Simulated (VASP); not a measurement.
# LaAg (Cmmm) in VASP: single point with PBEsol

Aim: the single point of LaAg with PBEsol.

All numbers are computed with VASP 6.6.1; they aren't measurements. Logs are shortened: lines on timing, memory, paths and dates and some standing lists are left out, and cuts for length are marked.

**1. The cell of the first run**

It takes space group Cmmm (No. 65, orthorhombic). The conventional cell has a = 7.505 Å, b = 7.505 Å, c = 3.753 Å, α = 90.00°, β = 90.00°, γ = 90.00°. Within 4.3 Å of La (site symmetry m2m) lie 8 Ag at 3.18 to 3.40 Å and 6 La at 3.24 to 4.27 Å. Ag (site symmetry 2mm) has 5 Ag at 2.85 to 3.86 Å and 8 La at 3.18 to 3.40 Å within 3.9 Å.

**2. Single point, PBEsol (atoms displaced along a vibrational mode)**

The input, INCAR:

```
PREC = Accurate ; ENCUT = 520
EDIFF = 1E-6 ; ISMEAR = 1
SIGMA = 0.2 ; LREAL = False
LASPH = True ; NELM = 60
ALGO = Fast ; ISIF = 2
LWAVE = False ; LCHARG = False
GGA = PS ; NBANDS = 30
```

The input, KPOINTS:

```
regular mesh
0
Gamma
  12 8 8
```

The input, POSCAR:

```
LaAg
1.0
   -3.7526062995      0.0000000000      0.0000000000
    0.0000000000     -3.7526062995     -3.7526062995
    0.0000000000     -3.7526062995      3.7526062995
La Ag
2 2
Direct
    0.5000000000     -0.0343832706      0.4656167294
    0.5000000000      0.5343832706      0.0343832706
    0.0000000000      0.4400416718      0.5599583282
    0.0000000000      0.0599583282     -0.0599583282
```

Potentials or basis: VASP PAW PBE potentials, release 64 (La, Ag).

Launch:

```console
$ cat potpaw_PBE.64/La/POTCAR potpaw_PBE.64/Ag/POTCAR > POTCAR
$ mpirun -np 1 vasp_std > vasp.out
```

OUTCAR:

```text
PREC = Accurate
   ENCUT = 520
   EDIFF = 1E-6
   ISMEAR = 1
   LREAL = False
   LASPH = True
   NELM = 60
   ISIF = 2
   GGA = PS

 ion  position               nearest neighbor table
   1  0.500  0.966  0.466-   3 3.18   4 3.18   3 3.18   4 3.18   2 3.24   4 3.40   3 3.40   4 3.40
                             3 3.40
   2  0.500  0.534  0.034-   3 3.18   4 3.18   3 3.18   4 3.18   1 3.24   4 3.40   3 3.40   3 3.40
                             4 3.40
   3  0.000  0.440  0.560-   4 2.85   2 3.18   1 3.18   1 3.18   2 3.18   1 3.40   1 3.40   2 3.40
                             2 3.40
   4  0.000  0.060  0.940-   3 2.85   2 3.18   1 3.18   1 3.18   2 3.18   1 3.40   1 3.40   2 3.40
                             2 3.40

  LATTYP: Found a simple tetragonal cell.
 ALAT       =     5.3069867230
 C/A-ratio  =     0.7071067812

  Lattice vectors:

 A1 = (   0.0000000000,  -3.7526062995,  -3.7526062995)
 A2 = (   0.0000000000,  -3.7526062995,   3.7526062995)
 A3 = (  -3.7526062995,   0.0000000000,   0.0000000000)

Analysis of symmetry for initial positions (statically):
=====================================================================
 Subroutine PRICEL returns:
 Original cell was already a primitive cell.

 Routine SETGRP: Setting up the symmetry group for a
 simple tetragonal supercell.

 Subroutine GETGRP returns: Found  8 space group operations
 (whereof  4 operations were pure point group operations)
 out of a pool of 16 trial point group operations.

The static configuration has the point symmetry C_2v.
 The point group associated with its full space group is D_2h.

Analysis of symmetry for dynamics (positions and initial velocities):
=====================================================================
 Subroutine PRICEL returns:
 Original cell was already a primitive cell.

 Routine SETGRP: Setting up the symmetry group for a
 simple tetragonal supercell.

 Subroutine GETGRP returns: Found  8 space group operations
 (whereof  4 operations were pure point group operations)
 out of a pool of 16 trial point group operations.

The dynamic configuration has the point symmetry C_2v.
 The point group associated with its full space group is D_2h.

 Subroutine INISYM returns: Found  8 space group operations
 (whereof  4 operations are pure point group operations),
 and found     1 'primitive' translations

----------------------------------------------------------------------------------------

                                     Primitive cell

  volume of cell :     105.6888

  direct lattice vectors                    reciprocal lattice vectors
    -3.752606300  0.000000000  0.000000000    -0.266481459  0.000000000  0.000000000
     0.000000000 -3.752606300 -3.752606300     0.000000000 -0.133240729 -0.133240729
     0.000000000 -3.752606300  3.752606300     0.000000000 -0.133240729  0.133240729

  length of vectors
     3.752606300  5.306986723  5.306986723     0.266481459  0.188430846  0.188430846

  position of ions in fractional coordinates (direct lattice)
     0.500000000  0.965616729  0.465616729
     0.500000000  0.534383271  0.034383271
     0.000000000  0.440041672  0.559958328
     0.000000000  0.059958328  0.940041672

  ion indices of the primitive-cell ions
   primitive index   ion index
                 1           1
                 2           2
                 3           3
                 4           4

----------------------------------------------------------------------------------------

 KPOINTS: regular mesh

Automatic generation of k-mesh.
 Grid dimensions read from file:
 generate k-points for:   12    8    8

 Generating k-lattice:

  Cartesian coordinates                     Fractional coordinates (reciprocal lattice)
    -0.022206788  0.000000000  0.000000000     0.083333333  0.000000000  0.000000000
     0.000000000 -0.016655091 -0.016655091     0.000000000  0.125000000  0.000000000
     0.000000000 -0.016655091  0.016655091     0.000000000  0.000000000  0.125000000

  Length of vectors
     0.022206788  0.023553856  0.023553856

  Shift w.r.t. Gamma in fractional coordinates (k-lattice)
     0.000000000  0.000000000  0.000000000

 Subroutine IBZKPT returns following result:
 ===========================================

 Found    147 irreducible k-points:

 Following reciprocal coordinates:
            Coordinates               Weight
  0.000000  0.000000  0.000000      1.000000
  0.083333  0.000000  0.000000      2.000000
  0.166667  0.000000  0.000000      2.000000
  0.250000  0.000000  0.000000      2.000000
  0.333333  0.000000  0.000000      2.000000
  0.416667  0.000000  0.000000      2.000000
[... 16 lines left out ...]
  0.083333  0.375000  0.000000      8.000000
  0.166667  0.375000  0.000000      8.000000
 [... further k-points ...]
   k-points           NKPTS =    147   k-points in BZ     NKDIM =    147   number of bands    NBANDS=     30
   number of dos      NEDOS =    301   number of ions     NIONS =      4
   total plane-waves  NPLWV =  44800
   dimension x,y,z NGX =    28 NGY =   40 NGZ =   40
   dimension x,y,z NGXF=    56 NGYF=   80 NGZF=   80
   ions per type =               2   2
   NGX,Y,Z   is equivalent  to a cutoff of  12.40, 12.53, 12.53 a.u.
   NGXF,Y,Z  is equivalent  to a cutoff of  24.81, 25.06, 25.06 a.u.
 SYSTEM =  unknown system
   PREC   = accura    normal or accurate (medium, high low for compatibility)
   ISTART =      0    job   : 0-new  1-cont  2-samecut
   ICHARG =      2    charge: 1-file 2-atom 10-const
   ISPIN  =      1    spin polarized calculation?
   LNONCOLLINEAR =      F non collinear calculations
   LSORBIT =      F    spin-orbit coupling
   LASPH  =      T    aspherical Exc in radial PAW
   ENCUT  =  520.0 eV  38.22 Ry    6.18 a.u.   6.98  9.87  9.87*2*pi/ulx,y,z
   NELM   =     60;   NELMIN=  2; NELMDL= -5     # of ELM steps
   EDIFF  = 0.1E-05   stopping-criterion for ELM
   LREAL  =      F    real-space projection
   EDIFFG = 0.1E-04   stopping-criterion for IOM
   NSW    =      0    number of steps for IOM
   IBRION =     -1    ionic relax: 0-MD 1-quasi-New 2-CG
   NFREE  =      0    steps in history (QN), initial steepest desc. (CG)
   ISIF   =      2    stress and relaxation
   ISYM   =      2    0-nonsym 1-usesym 2-fastsym
   POTIM  = 0.5000    time-step for ionic-motion
   TEBEG  =    0.0;   TEEND  =   0.0 temperature during run
   PSTRESS=    0.0 pullay stress
   NELECT =      44.0000    total number of electrons
   NUPDOWN=      -1.0000    fix difference up-down
   EMIN   =  10.00;   EMAX   =-10.00  energy-range for DOS
   EFERMI =   0.00;   METHOD = LEGACY
   ISMEAR =     1;   SIGMA  =   0.20  broadening in eV -4-tet -1-fermi 0-gaus
   EFERMI_NEDOS =   21; number of points for ismear=-14 and -15
   IALGO  =     68    algorithm
   IMIX   =      4    mixing-type and parameters
     AMIX     =   0.40;   BMIX     =  1.00
     AMIX_MAG =   1.60;   BMIX_MAG =  1.00
  volume/ion in A,a.u.               =      26.42       178.31
  Fermi-wavevector in a.u.,A,eV,Ry     =   1.222408  2.310015 20.330920  1.494280
  Thomas-Fermi vector in A             =   2.357555
   LORBIT       =      0    0 simple, 1 ext, 2 COOP (PROOUT), +10 PAW based schemes
   GGA     = PS    functional components
   LHFCALC =     F    Hartree Fock is set to
   AEXX    =    0.0000 exact exchange contribution
   IVDW    =     0    specifies the selected vdW correction
   LEPSILON=     F    determine dielectric tensor
   LRPA    =     F    only Hartree local field effects (RPA)
 non-spin polarized calculation
 RMM-DIIS sequential band-by-band and
 Methfessel and Paxton  Order N= 1 SIGMA  =   0.20
  energy-cutoff  :      520.00
  volume of cell :      105.69
 maximum number of plane-waves:      2904
 NGX is ok and might be reduce to    28
   NGX = 13   NGY = 19   NGZ = 19

 number of electron      43.9999992 magnetization

 Free energy of the ion-electron system (eV)
  ---------------------------------------------------
  ext. energy  EPLUGINS =         0.00000000
  ---------------------------------------------------
  free energy    TOTEN  =       -18.16498640 eV

  energy without entropy =      -18.17073502  energy(sigma->0) =      -18.16690260

 E-fermi :   8.2583     XC(G=0): -10.6730

 val. band max:        8.2518124639   @ k =   0.5000   0.5000   0.1250
 cond. band min:       8.2604908373   @ k =   0.2500   0.3750   0.1250
 fundamental gap:      0.0086783734
 Fermi energy:         8.2583362205

 k-point     1 :       0.0000    0.0000    0.0000
  band No.  band energies     occupation
      1     -24.7574      2.00000
      2     -24.5346      2.00000
      3      -9.0523      2.00000
      4      -8.6122      2.00000
      5      -8.1089      2.00000
      6      -8.0798      2.00000
[... 22 lines left out ...]
     29      10.0614     -0.00000
     30      10.1037     -0.00000

 k-point     2 :       0.0833    0.0000    0.0000
  band No.  band energies     occupation
      1     -24.7528      2.00000
      2     -24.5304      2.00000
      3      -9.0462      2.00000
      4      -8.6066      2.00000
      5      -8.1408      2.00000
      6      -8.1041      2.00000
[... 22 lines left out ...]
     29      10.0372     -0.00000
     30      10.0861     -0.00000

 k-point     3 :       0.1667    0.0000    0.0000
  band No.  band energies     occupation
      1     -24.7404      2.00000
      2     -24.5190      2.00000
      3      -9.0294      2.00000
      4      -8.5915      2.00000
      5      -8.3025      2.00000
      6      -8.0907      2.00000
[... 22 lines left out ...]
     29      10.0252     -0.00000
     30      10.0839     -0.00000

 k-point     4 :       0.2500    0.0000    0.0000
  band No.  band energies     occupation
      1     -24.7234      2.00000
      2     -24.5034      2.00000
      3      -9.0062      2.00000
      4      -8.5707      2.00000
      5      -8.5132      2.00000
      6      -8.2425      2.00000
[... 616 lines left out ...]
     29       9.9627     -0.00000
     30      10.0810     -0.00000

 k-point    23 :       0.0833    0.3750    0.0000
  band No.  band energies     occupation
      1     -24.7222      2.00000
      2     -24.5604      2.00000
      3      -8.9901      2.00000
      4      -8.5059      2.00000
      5      -8.2639      2.00000
      6      -8.1093      2.00000
[... 22 lines left out ...]
     29       9.9521     -0.00000
     30      10.1508     -0.00000

 k-point    24 :       0.1667    0.3750    0.0000
  band No.  band energies     occupation
      1     -24.7103      2.00000
      2     -24.5488      2.00000
      3      -8.9724      2.00000
      4      -8.4885      2.00000
      5      -8.2672      2.00000
      6      -8.2395      2.00000
[... 22 lines left out ...]
     29       9.9299     -0.00000
     30      10.2301     -0.00000

 [... further k-points ...]

------------------------ aborting loop because EDIFF is reached ----------------------------------------

  FORCE on cell =-STRESS in cart. coord.  units (eV):
  Direction    XX          YY          ZZ          XY          YZ          ZX
  --------------------------------------------------------------------------------------
  -------------------------------------------------------------------------------------
  Total       -1.0670376     -0.8477708     -0.8269394      0.0000000      0.0000000      0.0000000
  in kB      -16.1756343    -12.8516841    -12.5358921      0.0000000      0.0000000      0.0000000
  external PRESSURE =     -13.8544035 kB  Pullay stress =       0.0000000 kB

 VOLUME and BASIS-vectors are now :
 -----------------------------------------------------------------------------
  energy-cutoff  :      520.00
  volume of cell :      105.69
      direct lattice vectors                 reciprocal lattice vectors
    -3.752606300  0.000000000  0.000000000    -0.266481459  0.000000000  0.000000000
     0.000000000 -3.752606300 -3.752606300     0.000000000 -0.133240729 -0.133240729
     0.000000000 -3.752606300  3.752606300     0.000000000 -0.133240729  0.133240729

 POSITION                                       TOTAL-FORCE (eV/Angst)
 -----------------------------------------------------------------------------------
     -1.87630     -5.37086     -1.87630         0.000000     -0.056068     -0.000000
     -1.87630     -2.13436     -1.87630         0.000000      0.056068     -0.000000
      0.00000     -3.75261      0.45000         0.000000     -0.000000     -0.427118
      0.00000     -3.75261      3.30261         0.000000     -0.000000      0.427118
 -----------------------------------------------------------------------------------
    total drift:                                0.000000     -0.000000     -0.000000

  FREE ENERGIE OF THE ION-ELECTRON SYSTEM (eV)
  ---------------------------------------------------
  free  energy   TOTEN  =       -18.1649863962 eV

  energy  without entropy=      -18.1707350190  energy(sigma->0) =      -18.16690260
```

Run time: 15 min. Hardware: 1 thread of AMD EPYC 9R14 (Zen 4), shared host; peak memory 0.54 GiB.

Results:

| Property | Result |
| --- | --- |
| Free energy | -18.1650 eV |
| Pressure | -1.4 GPa |
| Largest force | 0.427 eV/Å |
| Band gap on the k mesh | zero (bands 22 and 23 overlap by 2.04 eV) |

Forces in eV/Å, atoms in the order of the input:
```
La   0.000 -0.056  0.000
La   0.000  0.056  0.000
Ag   0.000  0.000 -0.427
Ag   0.000  0.000  0.427
```

Stress tensor (GPa, compression positive):
```
-1.62  0.00  0.00
 0.00 -1.29  0.00
 0.00  0.00 -1.25
```

Caveat: the cell differs from its parent crystal (atoms displaced along a vibrational mode); the PAW data sets were made with another functional, which shifts forces and pressure a little; spin-orbit coupling is left out, which moves the levels of the heavy elements.
